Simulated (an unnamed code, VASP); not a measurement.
# BN: VASP beside the unnamed code

One calculation is typed for both programs; each brings its own data sets. How far apart do they land? The cell is taken from a series of runs on this material, whose earlier steps may have relaxed, scaled, displaced or heated it; both programs get it as it stands.

Main program and level: unnamed code; plane waves, with VASP 6.6.1 beside it; PBE with D3(BJ).

## (1) Set-up

Symmetry: P6_3mc, No. 186, hexagonal system. The conventional cell has a = 2.541 Å, b = 2.541 Å, c = 4.203 Å, α = 90.00°, β = 90.00°, γ = 120.00°. Nearest to B lie 4 N at 1.56 to 1.57 Å. Nearest to N lie 4 B at 1.56 to 1.57 Å. Farther neighbours and most contacts between anions are not listed.

Coordinates:

```cif
data_structure
_symmetry_space_group_name_H-M 'P6_3mc'
_symmetry_Int_Tables_number 186
_cell_length_a 2.5412
_cell_length_b 2.5412
_cell_length_c 4.2029
_cell_angle_alpha 90.000
_cell_angle_beta 90.000
_cell_angle_gamma 120.000
_cell_volume 23.50
loop_
_atom_site_label
_atom_site_type_symbol
_atom_site_symmetry_multiplicity
_atom_site_Wyckoff_symbol
_atom_site_fract_x
_atom_site_fract_y
_atom_site_fract_z
_atom_site_occupancy
B1 B 2 b 0.66667 0.33333 0.99976 1
N1 N 2 b 0.66667 0.33333 0.62524 1
```

## (2) VASP: zone-centre phonons, PBE with D3(BJ)

Second derivatives magnify differences that forces hide, and they need a tight electronic threshold.

Lines of VASP's logs that name or quote its potential files are left out.

INCAR reads:

```
SYSTEM = BN
PREC = Accurate
ENCUT = 600
EDIFF = 1E-08
NELM = 120
ISMEAR = 0
SIGMA = 0.01
LREAL = .FALSE.
ALGO = Normal
GGA = PE
IVDW = 12
NBANDS = 14
LORBIT = 11
LWAVE = .FALSE.
LCHARG = .FALSE.
ISIF = 2
IBRION = 6
NFREE = 2
POTIM = 0.015
NSW = 1
LASPH = .TRUE.
GGA_COMPAT = .FALSE.
EFERMI = MIDGAP
KPAR = 2
```

POSCAR reads:

```
BN
1.0
    2.5411685628      0.0000000000      0.0000000000
   -1.2705842814      2.2007165306      0.0000000000
    0.0000000000      0.0000000000      4.2028638761
B N
2 2
Direct
    0.6666666666      0.3333333332      0.9997643597
    0.3333333332      0.6666666666      0.4997643597
    0.6666666666      0.3333333332      0.6252356403
    0.3333333332      0.6666666666      0.1252356403
```

KPOINTS reads:

```
Automatic mesh
0
Gamma
12 12 8
0 0 0
```

Potentials, in the order of the species: B and N (PBE family, release 64).

Launch:

```bash
> mpirun -np 2 vasp_std
```

Numbers of over 12 decimals in the logs are rounded to 6 here.

The log of the run:

```text
[banner, memory and clock lines left out]
running    2 mpi-ranks, on    1 nodes
 distrk:  each k-point on    1 cores,    2 groups
 distr:  one band on    1 cores,    1 groups

 POSCAR found type information on POSCAR B N
 POSCAR found :  2 types and       4 ions
 LDA part: xc-table for (Slater+PW92), standard interpolation
 POSCAR, INCAR and KPOINTS ok, starting setup
 FFT: planning ... GRIDC
 FFT: planning ... GRID_SOFT
 FFT: planning ... GRID
 WAVECAR not read
 entering main loop
       N       E                     dE             d eps       ncg     rms          rms(c)
DAV:   1     0.526444441753E+02    0.52644E+02   -0.94027E+03  2660   0.125E+03
DAV:   2    -0.337405938117E+02   -0.86385E+02   -0.79911E+02  3648   0.281E+02
DAV:   3    -0.367806754997E+02   -0.30401E+01   -0.30272E+01  3770   0.498E+01
DAV:   4    -0.367942144986E+02   -0.13539E-01   -0.13538E-01  2726   0.357E+00
DAV:   5    -0.367943200920E+02   -0.10559E-03   -0.10558E-03  3608   0.276E-01    0.951E+00
DAV:   6    -0.350039885587E+02    0.17903E+01   -0.35803E+00  3398   0.165E+01    0.451E+00
DAV:   7    -0.348618800714E+02    0.14211E+00   -0.28303E-01  3134   0.488E+00    0.274E+00
DAV:   8    -0.348329771151E+02    0.28903E-01   -0.64730E-02  2900   0.221E+00    0.251E-01
DAV:   9    -0.348317261076E+02    0.12510E-02   -0.25333E-03  3500   0.588E-01    0.132E-01
DAV:  10    -0.348319972872E+02   -0.27118E-03   -0.44092E-04  3062   0.185E-01    0.277E-02
DAV:  11    -0.348320017387E+02   -0.44515E-05   -0.58856E-05  3458   0.699E-02    0.144E-02
DAV:  12    -0.348320025253E+02   -0.78661E-06   -0.77652E-06  3398   0.275E-02    0.232E-03
DAV:  13    -0.348320026578E+02   -0.13248E-06   -0.18568E-07  3278   0.484E-03    0.797E-04
DAV:  14    -0.348320026622E+02   -0.44627E-08   -0.89993E-09  2736   0.104E-03
   1 F= -.35673098E+02 E0= -.35673098E+02  d E =0.000000E+00
[... from here on, the cycles between the ionic steps are left out ...]
   2 F= -.35670229E+02 E0= -.35670229E+02  d E =0.000000E+00
   3 F= -.35670229E+02 E0= -.35670229E+02  d E =0.000000E+00
   4 F= -.35669113E+02 E0= -.35669113E+02  d E =0.000000E+00
   5 F= -.35669082E+02 E0= -.35669082E+02  d E =0.000000E+00
   6 F= -.35670194E+02 E0= -.35670194E+02  d E =0.000000E+00
   7 F= -.35670194E+02 E0= -.35670194E+02  d E =0.000000E+00
   8 F= -.35668796E+02 E0= -.35668796E+02  d E =0.000000E+00
 Finite differences progress:
  Degree of freedom:   4/  4
  Displacement:        1/  2
  Total:               7/  8
 bond charge predicted
       N       E                     dE             d eps       ncg     rms          rms(c)
DAV:   1    -0.348289423544E+02   -0.12178E-02   -0.29504E+00  3716   0.141E+01    0.334E-01
DAV:   2    -0.348282803907E+02    0.66196E-03   -0.27047E-02  5108   0.165E+00    0.184E-01
DAV:   3    -0.348276950418E+02    0.58535E-03   -0.13520E-03  4638   0.410E-01    0.668E-02
DAV:   4    -0.348276854036E+02    0.96382E-05   -0.32838E-04  4682   0.163E-01    0.242E-02
DAV:   5    -0.348276860306E+02   -0.62704E-06   -0.10366E-05  4862   0.382E-02    0.720E-03
DAV:   6    -0.348276856913E+02    0.33935E-06   -0.21779E-06  4892   0.149E-02    0.339E-03
DAV:   7    -0.348276856104E+02    0.80906E-07   -0.25853E-07  5044   0.641E-03    0.118E-03
DAV:   8    -0.348276856143E+02   -0.39611E-08   -0.95751E-08  4604   0.306E-03
   9 F= -.35668801E+02 E0= -.35668801E+02  d E =0.000000E+00
 Finite differences progress:
  Degree of freedom:   4/  4
  Displacement:        2/  2
  Total:               8/  8
```

OUTCAR, selected parts (step 2):

```text
ion  position               nearest neighbor table
   1  0.667  0.333  1.000-   4 1.56   4 1.56   4 1.56   3 1.57
   2  0.333  0.667  0.500-   3 1.56   3 1.56   3 1.56   4 1.57
   3  0.667  0.333  0.625-   2 1.56   2 1.56   2 1.56   1 1.57
   4  0.333  0.667  0.125-   1 1.56   1 1.56   1 1.56   2 1.57

  LATTYP: Found a hexagonal cell.
 ALAT       =     2.5411685628
 C/A-ratio  =     1.6539099128

 Subroutine GETGRP returns: Found 12 space group operations
 (whereof  6 operations were pure point group operations)

The static configuration has the point symmetry C_3v.
 The point group associated with its full space group is C_6v.

 Found     95 irreducible k-points:

   k-points           NKPTS =     95   k-points in BZ     NKDIM =     95   number of bands    NBANDS=     14

   dimension x,y,z NGX =    20 NGY =   20 NGZ =   36
   dimension x,y,z NGXF=    40 NGYF=   40 NGZF=   72

   ENCUT  =  600.0 eV  44.10 Ry    6.64 a.u.   5.08  5.08  8.39*2*pi/ulx,y,z

   NELECT =      16.0000    total number of electrons

 k-points in reciprocal lattice and weights: Automatic mesh
   0.00000000  0.00000000  0.00000000       0.001
   0.08333333 -0.00000000  0.00000000       0.005
   0.16666667 -0.00000000  0.00000000       0.005
   0.25000000 -0.00000000  0.00000000       0.005
   0.33333333 -0.00000000  0.00000000       0.005
   0.41666667 -0.00000000  0.00000000       0.005
   0.50000000 -0.00000000  0.00000000       0.003
   0.08333333  0.08333333  0.00000000       0.005
   0.16666667  0.08333333  0.00000000       0.010
[...]
13      18.9887      0.00000
    ...

 k-point     3 :       0.1667   -0.0000    0.0000
  band No.  band energies     occupation
    ...
      4       3.1085      2.00000
      5       4.5174      2.00000
      6       5.6003      2.00000
      7       6.8256      2.00000
      8       6.9900      2.00000
      9      15.3895      0.00000
     10      16.8107      0.00000
     11      17.0975      0.00000
     12      18.5740      0.00000
     13      19.5006      0.00000
    ...

 k-point     4 :       0.2500   -0.0000    0.0000
  band No.  band energies     occupation
    ...
      4       1.1318      2.00000
      5       3.7698      2.00000
      6       3.8285      2.00000
      7       6.0671      2.00000
      8       6.4287      2.00000
      9      14.9719      0.00000
     10      16.9753      0.00000
     11      17.8268      0.00000
     12      18.6560      0.00000
     13      20.0735      0.00000
    ...

 k-point     5 :       0.3333   -0.0000    0.0000
  band No.  band energies     occupation
    ...
      4      -0.6211      2.00000
      5       2.0552      2.00000
      6       3.1405      2.00000
      7       5.0355      2.00000
      8       5.9182      2.00000
      9      14.6327      0.00000
     10      16.4877      0.00000
     11      18.2289      0.00000
     12      19.1109      0.00000
     13      19.6720      0.00000
    ...

 Edisp (eV)   -0.84112

  Total       0.05915     0.05915     0.02695    -0.00000     0.00000     0.00000
  in kB       4.03196     4.03196     1.83693    -0.00000     0.00000     0.00000
  external pressure =        3.30 kB  Pullay stress =        0.00 kB

  energy-cutoff  :      600.00
  volume of cell :       23.50
      direct lattice vectors                 reciprocal lattice vectors
     2.541168563  0.000000000  0.000000000     0.393519743  0.227198730  0.000000000
    -1.270584281  2.200716531  0.000000000     0.000000000  0.454397459  0.000000000
     0.000000000  0.000000000  4.202863876     0.000000000  0.000000000  0.237932997

 POSITION                                       TOTAL-FORCE (eV/Angst)
 -----------------------------------------------------------------------------------
      1.27058      0.73357      4.20187        -0.000000      0.000000     -0.128256
     -0.00000      1.46714      2.10044         0.000000      0.000000     -0.224008
      1.27058      0.73357      2.61278         0.000000      0.000000      0.565579
     -0.00000      1.46714      0.52635        -0.000000     -0.000000     -0.213315
 -----------------------------------------------------------------------------------
    total drift:                                0.000000      0.000000     -0.000135

  FREE ENERGIE OF THE ION-ELECTRON SYSTEM (eV)
  ---------------------------------------------------
  free  energy   TOTEN  =       -35.6688014548 eV

  energy  without entropy=      -35.6688014548  energy(sigma->0) =      -35.66880145

 Eigenvectors and eigenvalues of the dynamical matrix
 ----------------------------------------------------

   1 f  =   33.648597 THz   211.420369 2PiTHz 1122.396374 cm-1   139.159352 meV
             X         Y         Z           dx          dy          dz
      1.270584  0.733572  4.201874     0.000000    0.000000   -0.622194
     -0.000000  1.467144  2.100442     0.000000    0.000000    0.622194
      1.270584  0.733572  2.627780    -0.000000   -0.000000   -0.335968
     -0.000000  1.467144  0.526348    -0.000000   -0.000000    0.335968

   2 f  =   31.861008 THz   200.188615 2PiTHz 1062.768816 cm-1   131.766480 meV
             X         Y         Z           dx          dy          dz
      1.270584  0.733572  4.201874    -0.531154   -0.000001   -0.000000
     -0.000000  1.467144  2.100442    -0.531154   -0.000001    0.000000
      1.270584  0.733572  2.627780     0.466771    0.000001    0.000000
     -0.000000  1.467144  0.526348     0.466771    0.000001    0.000000

   3 f  =   31.861008 THz   200.188615 2PiTHz 1062.768816 cm-1   131.766480 meV
             X         Y         Z           dx          dy          dz
      1.270584  0.733572  4.201874     0.000001   -0.531154   -0.000000
     -0.000000  1.467144  2.100442     0.000001   -0.531154   -0.000000
      1.270584  0.733572  2.627780    -0.000001    0.466771    0.000000
     -0.000000  1.467144  0.526348    -0.000001    0.466771    0.000000

   4 f  =   30.867277 THz   193.944822 2PiTHz 1029.621534 cm-1   127.656743 meV
             X         Y         Z           dx          dy          dz
      1.270584  0.733572  4.201874    -0.000000   -0.000000    0.531168
     -0.000000  1.467144  2.100442    -0.000000   -0.000000    0.531168
      1.270584  0.733572  2.627780     0.000000    0.000000   -0.466755
     -0.000000  1.467144  0.526348     0.000000    0.000000   -0.466755

   5 f  =   29.249706 THz   183.781321 2PiTHz  975.665161 cm-1   120.967008 meV
             X         Y         Z           dx          dy          dz
      1.270584  0.733572  4.201874    -0.000000    0.000000    0.335968
     -0.000000  1.467144  2.100442     0.000000   -0.000000   -0.335968
      1.270584  0.733572  2.627780    -0.000000    0.000000   -0.622194
     -0.000000  1.467144  0.526348     0.000000   -0.000000    0.622194

   6 f  =   28.934905 THz   181.803367 2PiTHz  965.164525 cm-1   119.665096 meV
             X         Y         Z           dx          dy          dz
      1.270584  0.733572  4.201874    -0.545808    0.000001   -0.000000
     -0.000000  1.467144  2.100442     0.545808   -0.000001    0.000000
      1.270584  0.733572  2.627780    -0.449548    0.000001   -0.000000
     -0.000000  1.467144  0.526348     0.449548   -0.000001   -0.000000

   7 f  =   28.934905 THz   181.803367 2PiTHz  965.164525 cm-1   119.665096 meV
             X         Y         Z           dx          dy          dz
      1.270584  0.733572  4.201874     0.000001    0.545808   -0.000000
     -0.000000  1.467144  2.100442    -0.000001   -0.545808    0.000000
      1.270584  0.733572  2.627780     0.000001    0.449548    0.000000
     -0.000000  1.467144  0.526348    -0.000001   -0.449548   -0.000000

   8 f  =   14.199101 THz    89.215580 2PiTHz  473.631015 cm-1    58.722735 meV
             X         Y         Z           dx          dy          dz
      1.270584  0.733572  4.201874     0.449548    0.000002   -0.000000
     -0.000000  1.467144  2.100442    -0.449548   -0.000002    0.000000
      1.270584  0.733572  2.627780    -0.545808   -0.000003    0.000000
     -0.000000  1.467144  0.526348     0.545808    0.000003    0.000000

   9 f  =   14.199101 THz    89.215580 2PiTHz  473.631015 cm-1    58.722735 meV
             X         Y         Z           dx          dy          dz
      1.270584  0.733572  4.201874    -0.000002    0.449548   -0.000000
     -0.000000  1.467144  2.100442     0.000002   -0.449548   -0.000000
      1.270584  0.733572  2.627780     0.000003   -0.545808   -0.000000
     -0.000000  1.467144  0.526348    -0.000003    0.545808   -0.000000

  10 f/i=    0.000123 THz     0.000771 2PiTHz    0.004093 cm-1     0.000508 meV
             X         Y         Z           dx          dy          dz
      1.270584  0.733572  4.201874     0.000000   -0.000000   -0.466755
     -0.000000  1.467144  2.100442     0.000000   -0.000000   -0.466755
      1.270584  0.733572  2.627780     0.000000   -0.000000   -0.531168
     -0.000000  1.467144  0.526348     0.000000   -0.000000   -0.531168

  11 f/i=    0.001084 THz     0.006812 2PiTHz    0.036164 cm-1     0.004484 meV
             X         Y         Z           dx          dy          dz
      1.270584  0.733572  4.201874    -0.333720    0.326352   -0.000000
     -0.000000  1.467144  2.100442    -0.333720    0.326352   -0.000000
      1.270584  0.733572  2.627780    -0.379751    0.371367   -0.000000
     -0.000000  1.467144  0.526348    -0.379751    0.371367   -0.000000

  12 f/i=    0.001084 THz     0.006812 2PiTHz    0.036164 cm-1     0.004484 meV
             X         Y         Z           dx          dy          dz
      1.270584  0.733572  4.201874    -0.326352   -0.333720    0.000000
     -0.000000  1.467144  2.100442    -0.326352   -0.333720    0.000000
      1.270584  0.733572  2.627780    -0.371367   -0.379751    0.000000
     -0.000000  1.467144  0.526348    -0.371367   -0.379751    0.000000

 ELASTIC MODULI CONTR FROM IONIC RELAXATION (kBar)
 Direction    XX          YY          ZZ          XY          YZ          ZX
 --------------------------------------------------------------------------------
 XX        -145.6945    119.4520      6.7044      0.0000     -0.0000      0.0000
 YY         119.4520   -145.6945      6.7044     -0.0000      0.0000     -0.0000
 ZZ           6.7044      6.7044     -3.4257     -0.0000      0.0000     -0.0000
 XY           0.0000     -0.0000     -0.0000   -132.5733     -0.0000      0.0000
 YZ          -0.0000      0.0000      0.0000     -0.0000    -42.0731     -0.0000
 ZX           0.0000     -0.0000     -0.0000     -0.0000     -0.0000    -42.0731
 --------------------------------------------------------------------------------

 total charge
# of ion       s       p       d       tot
------------------------------------------
    1        0.679   1.366   0.000   2.045
    2        0.679   1.366   0.000   2.045
    3        1.213   2.759   0.000   3.972
    4        1.213   2.759   0.000   3.972
--------------------------------------------------
tot          3.784   8.251   0.000  12.035

[... 1 further part left out ...]
```

Levels, forces or a CONTCAR printed for this step are those of its last displaced cell, not of the structure at rest.

(Continued in part 2 of 2.)

[Lines on the potential files, build, host, timing and source positions are cut from VASP's logs without a mark.]

[Logs are printed without paths, hosts, clocks, repeated set-up lines and the standing remarks that a program may print on its own settings, such as how far it seeks lower states.]

[Hosts, paths, dates, database ids (printed as entryN), source tags and the programs' standing remarks are cut or masked in the printed files.]

[VASP runs that did not converge can be left out without a line of their own.]
